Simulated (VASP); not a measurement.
# AlN (P6_3mc) in VASP: notebook

AlN is run at these levels: HSE06; tasks: single point.

Everything below comes from runs of VASP 6.6.1. Logs are shortened: lines on timing, memory, paths and dates and some standing lists are left out, and cuts for length are marked.

## Step 1: The cell of the first run

It takes space group P6_3mc (No. 186, hexagonal). Conventional cell: a = 3.130 Å, b = 3.130 Å, c = 5.018 Å, α = 90.00°, β = 90.00°, γ = 120.00°. Within 2.5 Å of Al (site symmetry 3m) lie 4 N at 1.89 to 1.95 Å. Within 2.5 Å of N (site symmetry 3m) lie 4 Al at 1.89 to 1.95 Å.

## Step 2: Single point, HSE06

Input file POSCAR:

```
AlN
1.0
    6.2604711899      0.0000000029      0.0000000000
   -3.1302355974      5.4217270887      0.0000000000
    0.0000000000      0.0000000000      5.0180069700
Al N
8 8
Direct
    0.1666666667      0.3333333333      0.9960567602
    0.3333333333      0.1666666667      0.4960567602
    0.1666666667      0.8333333333      0.9960567602
    0.3333333333      0.6666666667      0.4960567602
    0.6666666667      0.3333333333      0.9960567602
    0.8333333333      0.1666666667      0.4960567602
    0.6666666667      0.8333333333      0.9960567602
    0.8333333333      0.6666666667      0.4960567602
    0.1666666667      0.3333333333      0.3839432398
    0.3333333333      0.1666666667      0.8839432398
    0.1666666667      0.8333333333      0.3839432398
    0.3333333333      0.6666666667      0.8839432398
    0.6666666667      0.3333333333      0.3839432398
    0.8333333333      0.1666666667      0.8839432398
    0.6666666667      0.8333333333      0.3839432398
    0.8333333333      0.6666666667      0.8839432398
```

Input file INCAR.step1:

```
PREC = Accurate ; ENCUT = 520
EDIFF = 1E-5 ; ISMEAR = -1
SIGMA = 0.01 ; LREAL = Auto
LASPH = True ; NELM = 100
ALGO = Normal ; ISIF = 2
LWAVE = True ; NBANDS = 46
GGA = PE ; LUSENCCL = False
```

Input file INCAR.step2:

```
PREC = Accurate ; ENCUT = 520
EDIFF = 1E-7 ; ISMEAR = -1
SIGMA = 0.01 ; LREAL = Auto
LASPH = True ; NELM = 100
ALGO = Normal ; ISIF = 2
LWAVE = False ; LCHARG = True
GGA = PE ; LHFCALC = True
HFSCREEN = 0.2079 ; PRECFOCK = Fast
LELF = True ; LVHAR = True
NBANDS = 46 ; ISTART = 1
LUSENCCL = False
```

Input file KPOINTS:

```
Automatic mesh
0
Gamma
  1 1 2
```

Potentials or basis: VASP PAW PBE potentials, release 64 (Al, N).

Started as:

```
cat potpaw_PBE.64/Al/POTCAR potpaw_PBE.64/N/POTCAR > POTCAR
cp INCAR.step1 INCAR
mpirun -np 1 vasp_std > vasp.out
cp INCAR.step2 INCAR
mpirun -np 1 vasp_std > vasp.out
```

OUTCAR:

```text
PREC = Accurate
   ENCUT = 520
   EDIFF = 1E-7
   ISMEAR = -1
   LREAL = Auto
   LASPH = True
   NELM = 100
   ISIF = 2
   GGA = PE
   LHFCALC = True
   HFSCREEN = 0.2079
   PRECFOCK = Fast
   ISTART = 1

 ion  position               nearest neighbor table
   1  0.167  0.333  0.996-  10 1.89  14 1.89  12 1.89   9 1.95   2 3.09   2 3.09   6 3.09   6 3.09
                             4 3.09   4 3.09   5 3.13   5 3.13   3 3.13   3 3.13   7 3.13   7 3.13
   2  0.333  0.167  0.496-   9 1.89  13 1.89  11 1.89  10 1.95   1 3.09   1 3.09   5 3.09   5 3.09
                             3 3.09   3 3.09   6 3.13   6 3.13   4 3.13   4 3.13   8 3.13   8 3.13
   3  0.167  0.833  0.996-  12 1.89  16 1.89  10 1.89  11 1.95   4 3.09   4 3.09   8 3.09   8 3.09
                             2 3.09   2 3.09   7 3.13   7 3.13   1 3.13   1 3.13   5 3.13   5 3.13
   4  0.333  0.667  0.496-  11 1.89  15 1.89   9 1.89  12 1.95   3 3.09   3 3.09   7 3.09   7 3.09
                             1 3.09   1 3.09   8 3.13   8 3.13   2 3.13   2 3.13   6 3.13   6 3.13
   5  0.667  0.333  0.996-  14 1.89  10 1.89  16 1.89  13 1.95   6 3.09   6 3.09   2 3.09   2 3.09
                             8 3.09   8 3.09   1 3.13   1 3.13   7 3.13   7 3.13   3 3.13   3 3.13
   6  0.833  0.167  0.496-  13 1.89   9 1.89  15 1.89  14 1.95   5 3.09   5 3.09   1 3.09   1 3.09
                             7 3.09   7 3.09   2 3.13   2 3.13   8 3.13   8 3.13   4 3.13   4 3.13
   7  0.667  0.833  0.996-  16 1.89  12 1.89  14 1.89  15 1.95   8 3.09   8 3.09   4 3.09   4 3.09
                             6 3.09   6 3.09   3 3.13   3 3.13   5 3.13   5 3.13   1 3.13   1 3.13
   8  0.833  0.667  0.496-  15 1.89  11 1.89  13 1.89  16 1.95   7 3.09   7 3.09   3 3.09   3 3.09
                             5 3.09   5 3.09   4 3.13   4 3.13   6 3.13   6 3.13   2 3.13   2 3.13
   9  0.167  0.333  0.384-   2 1.89   6 1.89   4 1.89   1 1.95
[... 14 lines left out ...]
 A1 = (   6.2604711899,   0.0000000029,   0.0000000000)
 A2 = (  -3.1302355974,   5.4217270887,   0.0000000000)
 A3 = (   0.0000000000,   0.0000000000,   5.0180069700)

Analysis of symmetry for initial positions (statically):
=====================================================================
 Subroutine PRICEL returns following result:

  LATTYP: Found a hexagonal cell.
 ALAT       =     3.1302355949
 C/A-ratio  =     1.6030764515

  Lattice vectors:

 A1 = (   3.1302355949,   0.0000000014,   0.0000000000)
 A2 = (  -1.5651177987,   2.7108635443,   0.0000000000)
 A3 = (   0.0000000000,   0.0000000000,   5.0180069700)

   4 primitive cells build up your supercell.

 Routine SETGRP: Setting up the symmetry group for a
 hexagonal supercell.

[... 135 lines left out ...]
  Thomas-Fermi vector in A             =   2.317619
   LORBIT       =      0    0 simple, 1 ext, 2 COOP (PROOUT), +10 PAW based schemes
   GGA     = PE    functional components
   LHFCALC =     T    Hartree Fock is set to
   PRECFOCK=fast      Normal, Fast or Accurate (Low or Medium for compatibility)
   ENCUT4O =  -1.0   cutoff for four orbital integrals eV
   NKREDX  =     1    reduce k-point grid by
   NKREDY  =     1    reduce k-point grid by
   NKREDZ  =     1    reduce k-point grid by
   AEXX    =    0.2500 exact exchange contribution
   HFSCREEN=    0.2079 screening length (either q_TF or 0.3 A-1)
   HFSCREENC=   0.2079 screening length for correlation (either q_TF or 0.3 A-1)
   ENCUTFOCK=  -1.0 apply spherical cutoff to Coloumb kernel
   IVDW    =     0    specifies the selected vdW correction
   LEPSILON=     F    determine dielectric tensor
   LRPA    =     F    only Hartree local field effects (RPA)
 non-spin polarized calculation
  energy-cutoff  :      520.00
  volume of cell :      170.32
 maximum number of plane-waves:      4590
 NGX is ok and might be reduce to    48
  NGX = 24; NGY = 24; NGZ = 20

 number of electron      63.9999994 magnetization

 Free energy of the ion-electron system (eV)
  ---------------------------------------------------
  ext. energy  EPLUGINS =         0.00000000
  ---------------------------------------------------
  free energy    TOTEN  =      -135.33333797 eV

  energy without entropy =     -135.33333797  energy(sigma->0) =     -135.33333797

 E-fermi :   5.6946     XC(G=0):  -8.8883

 val. band max:        5.4233794691   @ k =   0.0000   0.0000   0.0000
 cond. band min:      10.6676890066   @ k =   0.0000   0.0000   0.0000
 fundamental gap:      5.2443095375
 Fermi energy:         5.6945764245

 k-point     1 :       0.0000    0.0000    0.0000
  band No.  band energies     occupation
      1     -11.3405      2.00000
      2      -9.2697      2.00000
      3      -9.2697      2.00000
      4      -9.2697      2.00000
      5      -9.0817      2.00000
      6      -8.5334      2.00000
[... 36 lines left out ...]
     43      14.7213      0.00000
     44      17.0878      0.00000

 k-point     2 :       0.0000    0.0000    0.5000
  band No.  band energies     occupation
      1     -10.4025      2.00000
      2     -10.4025      2.00000
      3      -8.8765      2.00000
      4      -8.8765      2.00000
      5      -8.8765      2.00000
      6      -8.8765      2.00000
[... 36 lines left out ...]
     43      15.7468      0.00000
     44      15.7468      0.00000
 [bands above 44 left out]

------------------------ aborting loop because EDIFF is reached ----------------------------------------

  FORCE on cell =-STRESS in cart. coord.  units (eV):
  Direction    XX          YY          ZZ          XY          YZ          ZX
  --------------------------------------------------------------------------------------
  -------------------------------------------------------------------------------------
  Total        0.0817446      0.0817446    -15.4607650      0.0000000      0.0000000      0.0000000
  in kB        0.7689424      0.7689424   -145.4338920      0.0000000      0.0000000      0.0000000
  external PRESSURE =     -47.9653358 kB  Pullay stress =       0.0000000 kB

 VOLUME and BASIS-vectors are now :
 -----------------------------------------------------------------------------
  energy-cutoff  :      520.00
  volume of cell :      170.32
      direct lattice vectors                 reciprocal lattice vectors
     6.260471190  0.000000003  0.000000000     0.159732386  0.092221536 -0.000000000
    -3.130235597  5.421727089  0.000000000    -0.000000000  0.184443072  0.000000000
     0.000000000  0.000000000  5.018006970     0.000000000 -0.000000000  0.199282306

 POSITION                                       TOTAL-FORCE (eV/Angst)
 -----------------------------------------------------------------------------------
     -0.00000      1.80724      4.99822        -0.000000     -0.000000      0.018052
      1.56512      0.90362      2.48922         0.000000      0.000000      0.018052
     -1.56512      4.51811      4.99822        -0.000000     -0.000000      0.018052
     -0.00000      3.61448      2.48922         0.000000     -0.000000      0.018052
      3.13024      1.80724      4.99822        -0.000000      0.000000      0.018052
      4.69535      0.90362      2.48922         0.000000      0.000000      0.018052
[... 8 lines left out ...]
      1.56512      4.51811      1.92663        -0.000000      0.000000     -0.018052
      3.13024      3.61448      4.43563         0.000000      0.000000     -0.018052
 -----------------------------------------------------------------------------------
    total drift:                                0.000000      0.000000      0.024269

  FREE ENERGIE OF THE ION-ELECTRON SYSTEM (eV)
  ---------------------------------------------------
  free  energy   TOTEN  =      -135.3333379674 eV

  energy  without entropy=     -135.3333379674  energy(sigma->0) =     -135.33333797
```

OSZICAR.step1:

```text
N       E                     dE             d eps       ncg     rms          rms(c)
DAV:   1     0.243812587920E+03    0.24381E+03   -0.29734E+04   184   0.125E+03
DAV:   2    -0.110286799041E+03   -0.35410E+03   -0.33748E+03   244   0.244E+02
DAV:   3    -0.134963373215E+03   -0.24677E+02   -0.24509E+02   224   0.675E+01
DAV:   4    -0.135255879231E+03   -0.29251E+00   -0.29211E+00   208   0.824E+00
DAV:   5    -0.135261012330E+03   -0.51331E-02   -0.51323E-02   212   0.106E+00    0.252E+01
DAV:   6    -0.114225782355E+03    0.21035E+02   -0.82818E+01   218   0.343E+01    0.871E+00
DAV:   7    -0.114248514100E+03   -0.22732E-01   -0.28951E+00   216   0.665E+00    0.610E+00
DAV:   8    -0.114256495449E+03   -0.79813E-02   -0.40778E-01   196   0.341E+00    0.119E+00
DAV:   9    -0.114231312034E+03    0.25183E-01   -0.10412E-01   208   0.123E+00    0.544E-01
DAV:  10    -0.114233594186E+03   -0.22822E-02   -0.12903E-02   232   0.438E-01    0.235E-01
DAV:  11    -0.114233468967E+03    0.12522E-03   -0.68925E-04   210   0.116E-01    0.730E-02
DAV:  12    -0.114233478528E+03   -0.95603E-05   -0.22626E-05   152   0.242E-02
   1 F= -.11423348E+03 E0= -.11423348E+03  d E =-.364906E-11
```

It took 2.1 min on 1 × NVIDIA H100 80GB with 1 thread of Intel Xeon Platinum 8481C at 2.70GHz (Sapphire Rapids), shared host; peak memory 1.2 GiB.

What came out:

```
Free energy            : -135.3333 eV
Pressure               : -4.8 GPa
Largest force          : 0.018 eV/Å
Band gap on the k mesh : 5.24 eV
```

Forces on the atoms (eV/Å):
```
Al   0.000  0.000  0.018
Al   0.000  0.000  0.018
Al   0.000  0.000  0.018
Al   0.000  0.000  0.018
Al   0.000  0.000  0.018
Al   0.000  0.000  0.018
Al   0.000  0.000  0.018
Al   0.000  0.000  0.018
N    0.000  0.000 -0.018
N    0.000  0.000 -0.018
N    0.000  0.000 -0.018
N    0.000  0.000 -0.018
N    0.000  0.000 -0.018
N    0.000  0.000 -0.018
N    0.000  0.000 -0.018
N    0.000  0.000 -0.018
```

Levels at points of the mesh, in eV from the valence-band top:
| k point | band 29 | band 30 | band 31 | band 32 | band 33 | band 34 | band 35 | band 36 |
| --- | --- | --- | --- | --- | --- | --- | --- | --- |
| (0.00, 0.00, 0.00) | -1.08 | -0.57 | -0.57 | 0.00 | 5.24 | 6.90 | 6.90 | 6.90 |
| (0.00, 0.00, 0.50) | -0.95 | -0.95 | -0.95 | -0.95 | 6.34 | 6.34 | 6.34 | 6.34 |

Caveat: the k points lie up to 1.16 Å⁻¹ apart; the PAW data sets were made with another functional, which shifts forces and pressure a little.

## Step 3: Single point, HSE06

Input file POSCAR:

```
AlN
1.0
    6.2604711900      0.0000000000      0.0000000000
   -3.1302356000      5.4217270900      0.0000000000
    0.0000000000      0.0000000000      5.0180069700
Al N
8 8
Direct
    0.1666666665      0.3333333335      0.9992299880
    0.3333333335      0.1666666665      0.4992299880
    0.1666666665      0.8333333335      0.9992299880
    0.3333333335      0.6666666665      0.4992299880
    0.6666666665      0.3333333335      0.9992299880
    0.8333333335      0.1666666665      0.4992299880
    0.6666666665      0.8333333335      0.9992299880
    0.8333333335      0.6666666665      0.4992299880
    0.1666666665      0.3333333335      0.3807700120
    0.3333333335      0.1666666665      0.8807700120
    0.1666666665      0.8333333335      0.3807700120
    0.3333333335      0.6666666665      0.8807700120
    0.6666666665      0.3333333335      0.3807700120
    0.8333333335      0.1666666665      0.8807700120
    0.6666666665      0.8333333335      0.3807700120
    0.8333333335      0.6666666665      0.8807700120
```

Input file INCAR.step1:

```
PREC = Accurate
ENCUT = 520
EDIFF = 1E-5
ISMEAR = -1
SIGMA = 0.01
LREAL = Auto
LASPH = T
NELM = 80
ALGO = Normal
ISIF = 2
LWAVE = T
LCHARG = F
NBANDS = 46
GGA = PE
LUSENCCL = F
```

Input file INCAR.step2:

```
PREC = Accurate
ENCUT = 520
EDIFF = 1E-7
ISMEAR = -1
SIGMA = 0.01
LREAL = Auto
LASPH = T
NELM = 80
ALGO = Normal
ISIF = 2
LWAVE = F
LCHARG = F
GGA = PE
LHFCALC = T
HFSCREEN = 0.2079
PRECFOCK = Fast
NBANDS = 46
ISTART = 1
LUSENCCL = F
```

Input file KPOINTS:

```
regular mesh
0
Gamma
  1 1 2
```

Potentials or basis: VASP PAW PBE potentials, release 64 (Al, N).

Started as:

```
cat potpaw_PBE.64/Al/POTCAR potpaw_PBE.64/N/POTCAR > POTCAR
cp INCAR.step1 INCAR
mpirun -np 1 vasp_std > vasp.out
cp INCAR.step2 INCAR
mpirun -np 1 vasp_std > vasp.out
```

OUTCAR:

```text
PREC = Accurate
   ENCUT = 520
   EDIFF = 1E-7
   ISMEAR = -1
   LREAL = Auto
   LASPH = T
   NELM = 80
   ISIF = 2
   GGA = PE
   LHFCALC = T
   HFSCREEN = 0.2079
   PRECFOCK = Fast
   ISTART = 1

 ion  position               nearest neighbor table
   1  0.167  0.333  0.999-  14 1.90  12 1.90  10 1.90   9 1.91   6 3.09   6 3.09   4 3.09   4 3.09
                             2 3.09   2 3.09   7 3.13   7 3.13   5 3.13   5 3.13   3 3.13   3 3.13
[... 328 lines left out ...]
  Total       -0.8009857     -0.8009857    -13.1724720      0.0000000      0.0000000      0.0000000
  in kB       -7.5345859     -7.5345859   -123.9087376      0.0000000      0.0000000      0.0000000
  external PRESSURE =     -46.3259698 kB  Pullay stress =       0.0000000 kB

 VOLUME and BASIS-vectors are now :
 -----------------------------------------------------------------------------
  energy-cutoff  :      520.00
  volume of cell :      170.32
      direct lattice vectors                 reciprocal lattice vectors
     6.260471190  0.000000000  0.000000000     0.159732386  0.092221536 -0.000000000
    -3.130235600  5.421727090  0.000000000     0.000000000  0.184443072  0.000000000
     0.000000000  0.000000000  5.018006970     0.000000000 -0.000000000  0.199282306

 POSITION                                       TOTAL-FORCE (eV/Angst)
 -----------------------------------------------------------------------------------
     -0.00000      1.80724      5.01414        -0.000000     -0.000000     -0.328036
      1.56512      0.90362      2.50514         0.000000     -0.000000     -0.328036
     -1.56512      4.51811      5.01414         0.000000     -0.000000     -0.328036
     -0.00000      3.61448      2.50514         0.000000     -0.000000     -0.328036
      3.13024      1.80724      5.01414         0.000000      0.000000     -0.328036
      4.69535      0.90362      2.50514        -0.000000     -0.000000     -0.328036
[... 8 lines left out ...]
      1.56512      4.51811      1.91071        -0.000000     -0.000000      0.328036
      3.13024      3.61448      4.41971        -0.000000      0.000000      0.328036
 -----------------------------------------------------------------------------------
    total drift:                               -0.000000     -0.000000      0.041585

  FREE ENERGIE OF THE ION-ELECTRON SYSTEM (eV)
  ---------------------------------------------------
  free  energy   TOTEN  =      -135.2949255296 eV

  energy  without entropy=     -135.2949255296  energy(sigma->0) =     -135.29492553
```

OUTCAR.step1:

```text
PREC = Accurate
   ENCUT = 520
   EDIFF = 1E-5
   ISMEAR = -1
   LREAL = Auto
[... 347 lines left out ...]
      3.13024      1.80724      5.01414         0.000000     -0.000000     -0.332304
      4.69535      0.90362      2.50514        -0.000000     -0.000000     -0.332304
[... 8 lines left out ...]
      1.56512      4.51811      1.91071        -0.000000     -0.000000      0.332304
      3.13024      3.61448      4.41971         0.000000      0.000000      0.332304
 -----------------------------------------------------------------------------------
    total drift:                               -0.000004      0.000002      0.033093

  FREE ENERGIE OF THE ION-ELECTRON SYSTEM (eV)
  ---------------------------------------------------
  free  energy   TOTEN  =      -114.1933005073 eV

  energy  without entropy=     -114.1933005073  energy(sigma->0) =     -114.19330051
```

OSZICAR.step1:

```text
N       E                     dE             d eps       ncg     rms          rms(c)
DAV:   1     0.243841001708E+03    0.24384E+03   -0.29733E+04   184   0.125E+03
DAV:   2    -0.109302595433E+03   -0.35314E+03   -0.33354E+03   236   0.244E+02
DAV:   3    -0.134942342421E+03   -0.25640E+02   -0.25438E+02   224   0.687E+01
DAV:   4    -0.135251964494E+03   -0.30962E+00   -0.30918E+00   208   0.847E+00
DAV:   5    -0.135257392635E+03   -0.54281E-02   -0.54272E-02   218   0.108E+00    0.252E+01
DAV:   6    -0.114177032189E+03    0.21080E+02   -0.82535E+01   218   0.343E+01    0.872E+00
DAV:   7    -0.114207898667E+03   -0.30866E-01   -0.30261E+00   216   0.674E+00    0.610E+00
DAV:   8    -0.114218498703E+03   -0.10600E-01   -0.43445E-01   202   0.347E+00    0.120E+00
DAV:   9    -0.114191111758E+03    0.27387E-01   -0.11430E-01   216   0.128E+00    0.547E-01
DAV:  10    -0.114193462189E+03   -0.23504E-02   -0.13751E-02   224   0.451E-01    0.261E-01
DAV:  11    -0.114193291870E+03    0.17032E-03   -0.75017E-04   210   0.119E-01    0.775E-02
DAV:  12    -0.114193300507E+03   -0.86372E-05   -0.28447E-05   168   0.265E-02
   1 F= -.11419330E+03 E0= -.11419330E+03  d E =-.359631E-12
```

Wall time 87 s (1 × NVIDIA H100 80GB with 1 thread of Intel Xeon Platinum 8481C at 2.70GHz (Sapphire Rapids), shared host); peak memory 1.2 GiB.

What came out:

| Property | Result |
| --- | --- |
| Free energy | -135.2949 eV |
| Pressure | -4.6 GPa |
| Largest force | 0.328 eV/Å |
| Band gap on the k mesh | 5.36 eV |

Forces on the atoms (eV/Å):
```
Al   0.000  0.000 -0.328
Al   0.000  0.000 -0.328
Al   0.000  0.000 -0.328
Al   0.000  0.000 -0.328
Al   0.000  0.000 -0.328
Al   0.000  0.000 -0.328
Al   0.000  0.000 -0.328
Al   0.000  0.000 -0.328
N    0.000  0.000  0.328
N    0.000  0.000  0.328
N    0.000  0.000  0.328
N    0.000  0.000  0.328
N    0.000  0.000  0.328
N    0.000  0.000  0.328
N    0.000  0.000  0.328
N    0.000  0.000  0.328
```

Stress tensor (GPa, compression positive):
```
 -0.75   0.00   0.00
  0.00  -0.75   0.00
  0.00   0.00 -12.39
```

Levels at points of the mesh, in eV from the valence-band top:
```tsv
k point	band 28	band 29	band 30	band 31	band 32	band 33	band 34	band 35	band 36	band 37
(0.00, 0.00, 0.00)	-0.92	-0.92	-0.41	-0.41	0.00	5.36	6.96	6.96	6.96	7.00
(0.00, 0.00, 0.50)	-1.53	-0.79	-0.79	-0.79	-0.79	6.43	6.43	6.43	6.43	6.43
```

Caveat: the k points lie up to 1.16 Å⁻¹ apart; the PAW data sets were made with another functional, which shifts forces and pressure a little.
